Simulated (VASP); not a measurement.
# LaS (Fm-3m) in VASP: a series of runs

Runs on LaS. Level: PBEsol. Tasks: single point.

All numbers are computed with VASP 6.6.1; they aren't measurements. Logs are shortened: lines on timing, memory, paths and dates and some standing lists are left out, and cuts for length are marked.

## 1. The cell of the first run

The structure is cubic, space group Fm-3m (No. 225). Conventional cell: a = 5.531 Å, b = 5.531 Å, c = 5.531 Å, α = 90.00°, β = 90.00°, γ = 90.00°. Within 3.6 Å of La (site symmetry m-3m) lie 6 S at 2.77 Å. Within 3.6 Å of S (site symmetry m-3m) lie 6 La at 2.77 Å.

## 2. Single point, PBEsol

Contents of INCAR:

```
PREC = Accurate
ENCUT = 500
EDIFF = 1E-6
ISMEAR = 0
SIGMA = 0.1
LREAL = F
LASPH = T
NELM = 200
ALGO = Normal
ISIF = 2
LWAVE = F
LCHARG = F
GGA = PS
NBANDS = 16
GGA_COMPAT = F
LMAXMIX = 6
```

Contents of KPOINTS:

```
Automatic mesh
0
Gamma
  14 14 14
```

Contents of POSCAR:

```
LaS
1.0
    0.0000000000      2.7655539376      2.7655539376
    2.7655539376      0.0000000000      2.7655539376
    2.7655539376      2.7655539376      0.0000000000
La S
1 1
Direct
    0.0000000000      0.0000000000      0.0000000000
    0.5000000000      0.5000000000      0.5000000000
```

Potentials or basis: VASP PAW PBE potentials, release 64 (La, S).

On the command line:

```bash
$ cat potpaw_PBE.64/La/POTCAR potpaw_PBE.64/S/POTCAR > POTCAR
$ mpirun -np 1 vasp_std > vasp.out
```

OUTCAR:

```text
PREC = Accurate
   ENCUT = 500
   EDIFF = 1E-6
   ISMEAR = 0
   LREAL = F
   LASPH = T
   NELM = 200
   ISIF = 2
   GGA = PS

 ion  position               nearest neighbor table
   1  0.000  0.000  0.000-   2 2.77   2 2.77   2 2.77   2 2.77   2 2.77   2 2.77
   2  0.500  0.500  0.500-   1 2.77   1 2.77   1 2.77   1 2.77   1 2.77   1 2.77

  LATTYP: Found a face centered cubic cell.
 ALAT       =     5.5311078752

  Lattice vectors:

 A1 = (   0.0000000000,   2.7655539376,   2.7655539376)
 A2 = (   2.7655539376,   0.0000000000,   2.7655539376)
 A3 = (   2.7655539376,   2.7655539376,   0.0000000000)

Analysis of symmetry for initial positions (statically):
=====================================================================
 Subroutine PRICEL returns:
 Original cell was already a primitive cell.

 Routine SETGRP: Setting up the symmetry group for a
 face centered cubic supercell.

 Subroutine GETGRP returns: Found 48 space group operations
 (whereof 48 operations were pure point group operations)
 out of a pool of 48 trial point group operations.

The static configuration has the point symmetry O_h .

Analysis of symmetry for dynamics (positions and initial velocities):
=====================================================================
 Subroutine PRICEL returns:
 Original cell was already a primitive cell.

 Routine SETGRP: Setting up the symmetry group for a
 face centered cubic supercell.

 Subroutine GETGRP returns: Found 48 space group operations
 (whereof 48 operations were pure point group operations)
 out of a pool of 48 trial point group operations.

The dynamic configuration has the point symmetry O_h .

 Subroutine INISYM returns: Found 48 space group operations
 (whereof 48 operations are pure point group operations),
 and found     1 'primitive' translations

----------------------------------------------------------------------------------------

                                     Primitive cell

  volume of cell :      42.3035

  direct lattice vectors                    reciprocal lattice vectors
     0.000000000  2.765553938  2.765553938    -0.180795606  0.180795606  0.180795606
     2.765553938  0.000000000  2.765553938     0.180795606 -0.180795606  0.180795606
     2.765553938  2.765553938  0.000000000     0.180795606  0.180795606 -0.180795606

  length of vectors
[... 80 lines left out ...]
   ENCUT  =  500.0 eV  36.75 Ry    6.06 a.u.   7.13  7.13  7.13*2*pi/ulx,y,z
   NELM   =    200;   NELMIN=  2; NELMDL= -5     # of ELM steps
   EDIFF  = 0.1E-05   stopping-criterion for ELM
   LREAL  =      F    real-space projection
   EDIFFG = 0.1E-04   stopping-criterion for IOM
   NSW    =      0    number of steps for IOM
   IBRION =     -1    ionic relax: 0-MD 1-quasi-New 2-CG
   NFREE  =      0    steps in history (QN), initial steepest desc. (CG)
   ISIF   =      2    stress and relaxation
   ISYM   =      2    0-nonsym 1-usesym 2-fastsym
   POTIM  = 0.5000    time-step for ionic-motion
   TEBEG  =    0.0;   TEEND  =   0.0 temperature during run
   PSTRESS=    0.0 pullay stress
   NELECT =      17.0000    total number of electrons
   NUPDOWN=      -1.0000    fix difference up-down
   EMIN   =  10.00;   EMAX   =-10.00  energy-range for DOS
   EFERMI =   0.00;   METHOD = LEGACY
   ISMEAR =     0;   SIGMA  =   0.10  broadening in eV -4-tet -1-fermi 0-gaus
   EFERMI_NEDOS =   21; number of points for ismear=-14 and -15
   IALGO  =     38    algorithm
   IMIX   =      4    mixing-type and parameters
     AMIX     =   0.40;   BMIX     =  1.00
     AMIX_MAG =   1.60;   BMIX_MAG =  1.00
  volume/ion in A,a.u.               =      21.15       142.74
  Fermi-wavevector in a.u.,A,eV,Ry     =   1.208089  2.282958 19.857425  1.459480
  Thomas-Fermi vector in A             =   2.343707
   LORBIT       =      0    0 simple, 1 ext, 2 COOP (PROOUT), +10 PAW based schemes
   GGA     = PS    functional components
   LHFCALC =     F    Hartree Fock is set to
   AEXX    =    0.0000 exact exchange contribution
   IVDW    =     0    specifies the selected vdW correction
   LEPSILON=     F    determine dielectric tensor
   LRPA    =     F    only Hartree local field effects (RPA)
 non-spin polarized calculation
 Gauss-broadening in eV      SIGMA  =   0.10
  energy-cutoff  :      500.00
  volume of cell :       42.30
 maximum number of plane-waves:      1090
 NGX is ok and might be reduce to    30
   NGX = 15   NGY = 15   NGZ = 15

 number of electron      16.9999999 magnetization

 Free energy of the ion-electron system (eV)
  ---------------------------------------------------
  ext. energy  EPLUGINS =         0.00000000
  ---------------------------------------------------
  free energy    TOTEN  =       -13.87798064 eV

  energy without entropy =      -13.87293290  energy(sigma->0) =      -13.87545677

 E-fermi :  10.4880     XC(G=0): -11.0161

 val. band max:       10.4748542056   @ k =   0.3571   0.1429   0.0714
 cond. band min:      10.4920300129   @ k =  -0.4286   0.2857   0.0714
 fundamental gap:      0.0171758074
 Fermi energy:        10.4880139597

 k-point     1 :       0.0000    0.0000    0.0000
  band No.  band energies     occupation
      1     -21.9317      2.00000
      2      -5.3569      2.00000
      3      -5.3569      2.00000
      4      -5.3569      2.00000
      5      -3.5130      2.00000
      6       7.3485      2.00000
[... 433 lines left out ...]
      3      -5.5345      2.00000
      4      -5.5010      2.00000
      5      -2.1352      2.00000
      6       5.3071      2.00000
[... 8 lines left out ...]
     15      13.5464      0.00000
     16      13.7622      0.00000

 [... further k-points ...]

------------------------ aborting loop because EDIFF is reached ----------------------------------------

  FORCE on cell =-STRESS in cart. coord.  units (eV):
  Direction    XX          YY          ZZ          XY          YZ          ZX
  --------------------------------------------------------------------------------------
  -------------------------------------------------------------------------------------
  Total        4.7160604      4.7160604      4.7160604      0.0000000      0.0000000      0.0000000
  in kB      178.6131975    178.6131975    178.6131975      0.0000000      0.0000000      0.0000000
  external PRESSURE =     178.6131975 kB  Pullay stress =       0.0000000 kB

 VOLUME and BASIS-vectors are now :
 -----------------------------------------------------------------------------
  energy-cutoff  :      500.00
  volume of cell :       42.30
      direct lattice vectors                 reciprocal lattice vectors
     0.000000000  2.765553938  2.765553938    -0.180795606  0.180795606  0.180795606
     2.765553938  0.000000000  2.765553938     0.180795606 -0.180795606  0.180795606
     2.765553938  2.765553938  0.000000000     0.180795606  0.180795606 -0.180795606

 POSITION                                       TOTAL-FORCE (eV/Angst)
 -----------------------------------------------------------------------------------
      0.00000      0.00000      0.00000         0.000000     -0.000000     -0.000000
      2.76555      2.76555      2.76555        -0.000000      0.000000      0.000000
 -----------------------------------------------------------------------------------
    total drift:                               -0.000000      0.000000      0.000000

  FREE ENERGIE OF THE ION-ELECTRON SYSTEM (eV)
  ---------------------------------------------------
  free  energy   TOTEN  =       -13.8779806391 eV

  energy  without entropy=      -13.8729328989  energy(sigma->0) =      -13.87545677
```

OSZICAR:

```text
N       E                     dE             d eps       ncg     rms          rms(c)
DAV:   1     0.127964668539E+03    0.12796E+03   -0.60407E+03  3536   0.141E+03
DAV:   2     0.138310428160E+01   -0.12658E+03   -0.10873E+03  3920   0.214E+02
DAV:   3    -0.131811758932E+02   -0.14564E+02   -0.13737E+02  4824   0.950E+01
DAV:   4    -0.140286144354E+02   -0.84744E+00   -0.84471E+00  5672   0.199E+01
DAV:   5    -0.140570070781E+02   -0.28393E-01   -0.28335E-01  4680   0.288E+00    0.663E+00
DAV:   6    -0.139030878578E+02    0.15392E+00   -0.32666E-01  4904   0.276E+00    0.430E+00
DAV:   7    -0.138779041632E+02    0.25184E-01   -0.10576E-01  5728   0.208E+00    0.156E+00
DAV:   8    -0.138776964796E+02    0.20768E-03   -0.22048E-02  5760   0.121E+00    0.227E-01
DAV:   9    -0.138775388021E+02    0.15768E-03   -0.31179E-03  5928   0.505E-01    0.974E-02
DAV:  10    -0.138778143362E+02   -0.27553E-03   -0.10972E-03  4984   0.256E-01    0.402E-02
DAV:  11    -0.138779224573E+02   -0.10812E-03   -0.57293E-04  6344   0.170E-01    0.359E-02
DAV:  12    -0.138779658651E+02   -0.43408E-04   -0.16523E-04  4720   0.968E-02    0.163E-02
DAV:  13    -0.138779773307E+02   -0.11466E-04   -0.60387E-05  6296   0.433E-02    0.165E-02
DAV:  14    -0.138779805049E+02   -0.31741E-05   -0.25822E-05  4728   0.360E-02    0.715E-03
DAV:  15    -0.138779806391E+02   -0.13420E-06   -0.20852E-06  3872   0.115E-02
   1 F= -.13877981E+02 E0= -.13875457E+02  d E =-.504774E-02
```

stdout:

```text
POSCAR found type information on POSCAR LaS
 POSCAR found :  2 types and       2 ions
 scaLAPACK will be used
 -----------------------------------------------------------------------------
|                                                                             |
|                                                                             |
|     You enforced a specific xc type in the INCAR file but a different       |
|     I HOPE YOU KNOW WHAT YOU ARE DOING!                                     |
|                                                                             |
 -----------------------------------------------------------------------------

 LDA part: xc-table for (Slater+PW92), standard interpolation
 POSCAR, INCAR and KPOINTS ok, starting setup
 FFT: planning ... GRIDC
 FFT: planning ... GRID_SOFT
 FFT: planning ... GRID
 WAVECAR not read
 entering main loop
```

It took 1.8 min on 1 thread of Intel Xeon 8481C, shared host; peak memory 0.23 GiB.

What came out:

| Property | Result |
| --- | --- |
| Free energy | -13.8780 eV |
| Pressure | 17.9 GPa |
| Band gap on the k mesh | zero (an odd number of electrons rules out a gap without spin polarisation) |

Caveat: the cell stands under pressure; the PAW data sets were made with another functional, which shifts forces and pressure a little; spin-orbit coupling is left out, which moves the levels of the heavy elements; an odd number of electrons without spin polarisation forces a metal; a magnetic or distorted state may lie lower.

## 3. Single point, PBEsol

This run uses another cell than the first one, of 17.64 Å³/atom.

Contents of INCAR:

```
ALGO     = Normal         # electronic algorithm
EDIFF    = 1E-6           # SCF threshold, eV
ENCUT    = 500            # plane-wave cutoff, eV
GGA      = PS             # functional
GGA_COMPAT= F            
ISIF     = 2              # what is computed and relaxed
ISMEAR   = 0              # smearing method
LASPH    = T              # aspherical terms in the spheres
LCHARG   = T              # write CHGCAR
LELF     = T              # ELF
LMAXMIX  = 6              # l up to which the mixer works
LREAL    = F              # projectors in reciprocal space
LVHAR    = T            
LWAVE    = F              # write WAVECAR
NBANDS   = 16             # bands
NELM     = 200            # most SCF steps
PREC     = Accurate       # precision mode
SIGMA    = 0.1            # smearing width, eV
```

Contents of KPOINTS:

```
k-points
0
Gamma
  14 14 14
```

Contents of POSCAR:

```
LaS
1.0
    0.0000000000      2.6030872880      2.6030872880
    2.6030872880      0.0000000000      2.6030872880
    2.6030872880      2.6030872880      0.0000000000
La S
1 1
Direct
    0.0000000000      0.0000000000      0.0000000000
    0.5000000000      0.5000000000      0.5000000000
```

Potentials or basis: VASP PAW PBE potentials, release 64 (La, S).

On the command line:

```bash
$ cat potpaw_PBE.64/La/POTCAR potpaw_PBE.64/S/POTCAR > POTCAR
$ mpirun -np 1 vasp_std > vasp.out
```

Run time: 96 s. Hardware: 1 thread of Intel Xeon 8481C, shared host; peak memory 0.22 GiB.

It converged, with:

* Free energy: -12.2978 eV
* Pressure: 59.8 GPa
* Band gap on the k mesh: zero (an odd number of electrons rules out a gap without spin polarisation)

Levels at points of the mesh, in eV from the Fermi level:
```csv
k point,band 6,band 7,band 8,band 9,band 10,band 11,band 12,band 13
"(0.00, 0.00, 0.00)",-2.88,-2.88,-2.88,0.11,0.11,0.11,1.61,1.61
"(0.50, 0.00, 0.00)",-6.29,-5.43,-5.43,2.19,2.86,2.86,3.79,3.79
"(0.50, 0.50, 0.00)",-2.84,-2.22,-2.22,-1.64,3.41,3.42,3.65,3.73
```

Caveat: the cell stands under pressure; the PAW data sets were made with another functional, which shifts forces and pressure a little; spin-orbit coupling is left out, which moves the levels of the heavy elements; an odd number of electrons without spin polarisation forces a metal; a magnetic or distorted state may lie lower.

## 4. Single point, PBEsol

This run uses another cell than the first one, of 18.59 Å³/atom.

Contents of INCAR:

```
PREC     = Accurate       # precision mode
ENCUT    = 500            # plane-wave cutoff, eV
EDIFF    = 1E-6           # SCF threshold, eV
ISMEAR   = 0              # smearing method
SIGMA    = 0.1            # smearing width, eV
LREAL    = F              # projectors in reciprocal space
LASPH    = T              # aspherical terms in the spheres
NELM     = 200            # most SCF steps
ALGO     = Normal         # electronic algorithm
ISIF     = 2              # what is computed and relaxed
LWAVE    = F              # write WAVECAR
LCHARG   = F              # write CHGCAR
GGA      = PS             # functional
NBANDS   = 16             # bands
GGA_COMPAT= F            
LMAXMIX  = 6              # l up to which the mixer works
```

Contents of KPOINTS:

```
regular mesh
0
Gamma
  14 14 14
```

Contents of POSCAR:

```
LaS
1.0
    0.0000000000      2.6491351201      2.6491351201
    2.6491351201      0.0000000000      2.6491351201
    2.6491351201      2.6491351201      0.0000000000
La S
1 1
Direct
    0.0000000000      0.0000000000      0.0000000000
    0.5000000000      0.5000000000      0.5000000000
```

On the command line:

```bash
$ cat potpaw_PBE.64/La/POTCAR potpaw_PBE.64/S/POTCAR > POTCAR
$ mpirun -np 1 vasp_std > vasp.out
```

Run time: 83 s. Hardware: 1 thread of Intel Xeon (Emerald Rapids), shared host; peak memory 0.22 GiB.

The run converged. Its results:

* Free energy: -12.9170 eV
* Pressure: 44.8 GPa
* Band gap on the k mesh: zero (an odd number of electrons rules out a gap without spin polarisation)

Levels at points of the mesh, in eV from the Fermi level:
| k point | band 5 | band 6 | band 7 | band 8 | band 9 | band 10 | band 11 | band 12 |
| --- | --- | --- | --- | --- | --- | --- | --- | --- |
| (0.00, 0.00, 0.00) | -13.93 | -2.98 | -2.98 | -2.98 | 0.12 | 0.12 | 0.12 | 1.53 |
| (0.50, 0.00, 0.00) | -10.60 | -6.25 | -5.33 | -5.33 | 2.01 | 2.67 | 2.67 | 3.48 |
| (0.50, 0.50, 0.00) | -14.28 | -2.68 | -2.47 | -2.47 | -2.10 | 3.14 | 3.15 | 3.42 |

Caveat: the cell stands under pressure; the PAW data sets were made with another functional, which shifts forces and pressure a little; spin-orbit coupling is left out, which moves the levels of the heavy elements; an odd number of electrons without spin polarisation forces a metal; a magnetic or distorted state may lie lower.

(Continued in part 2 of 2.)

The gap in the log of VASP goes by the Fermi energy; the results here count the filled bands.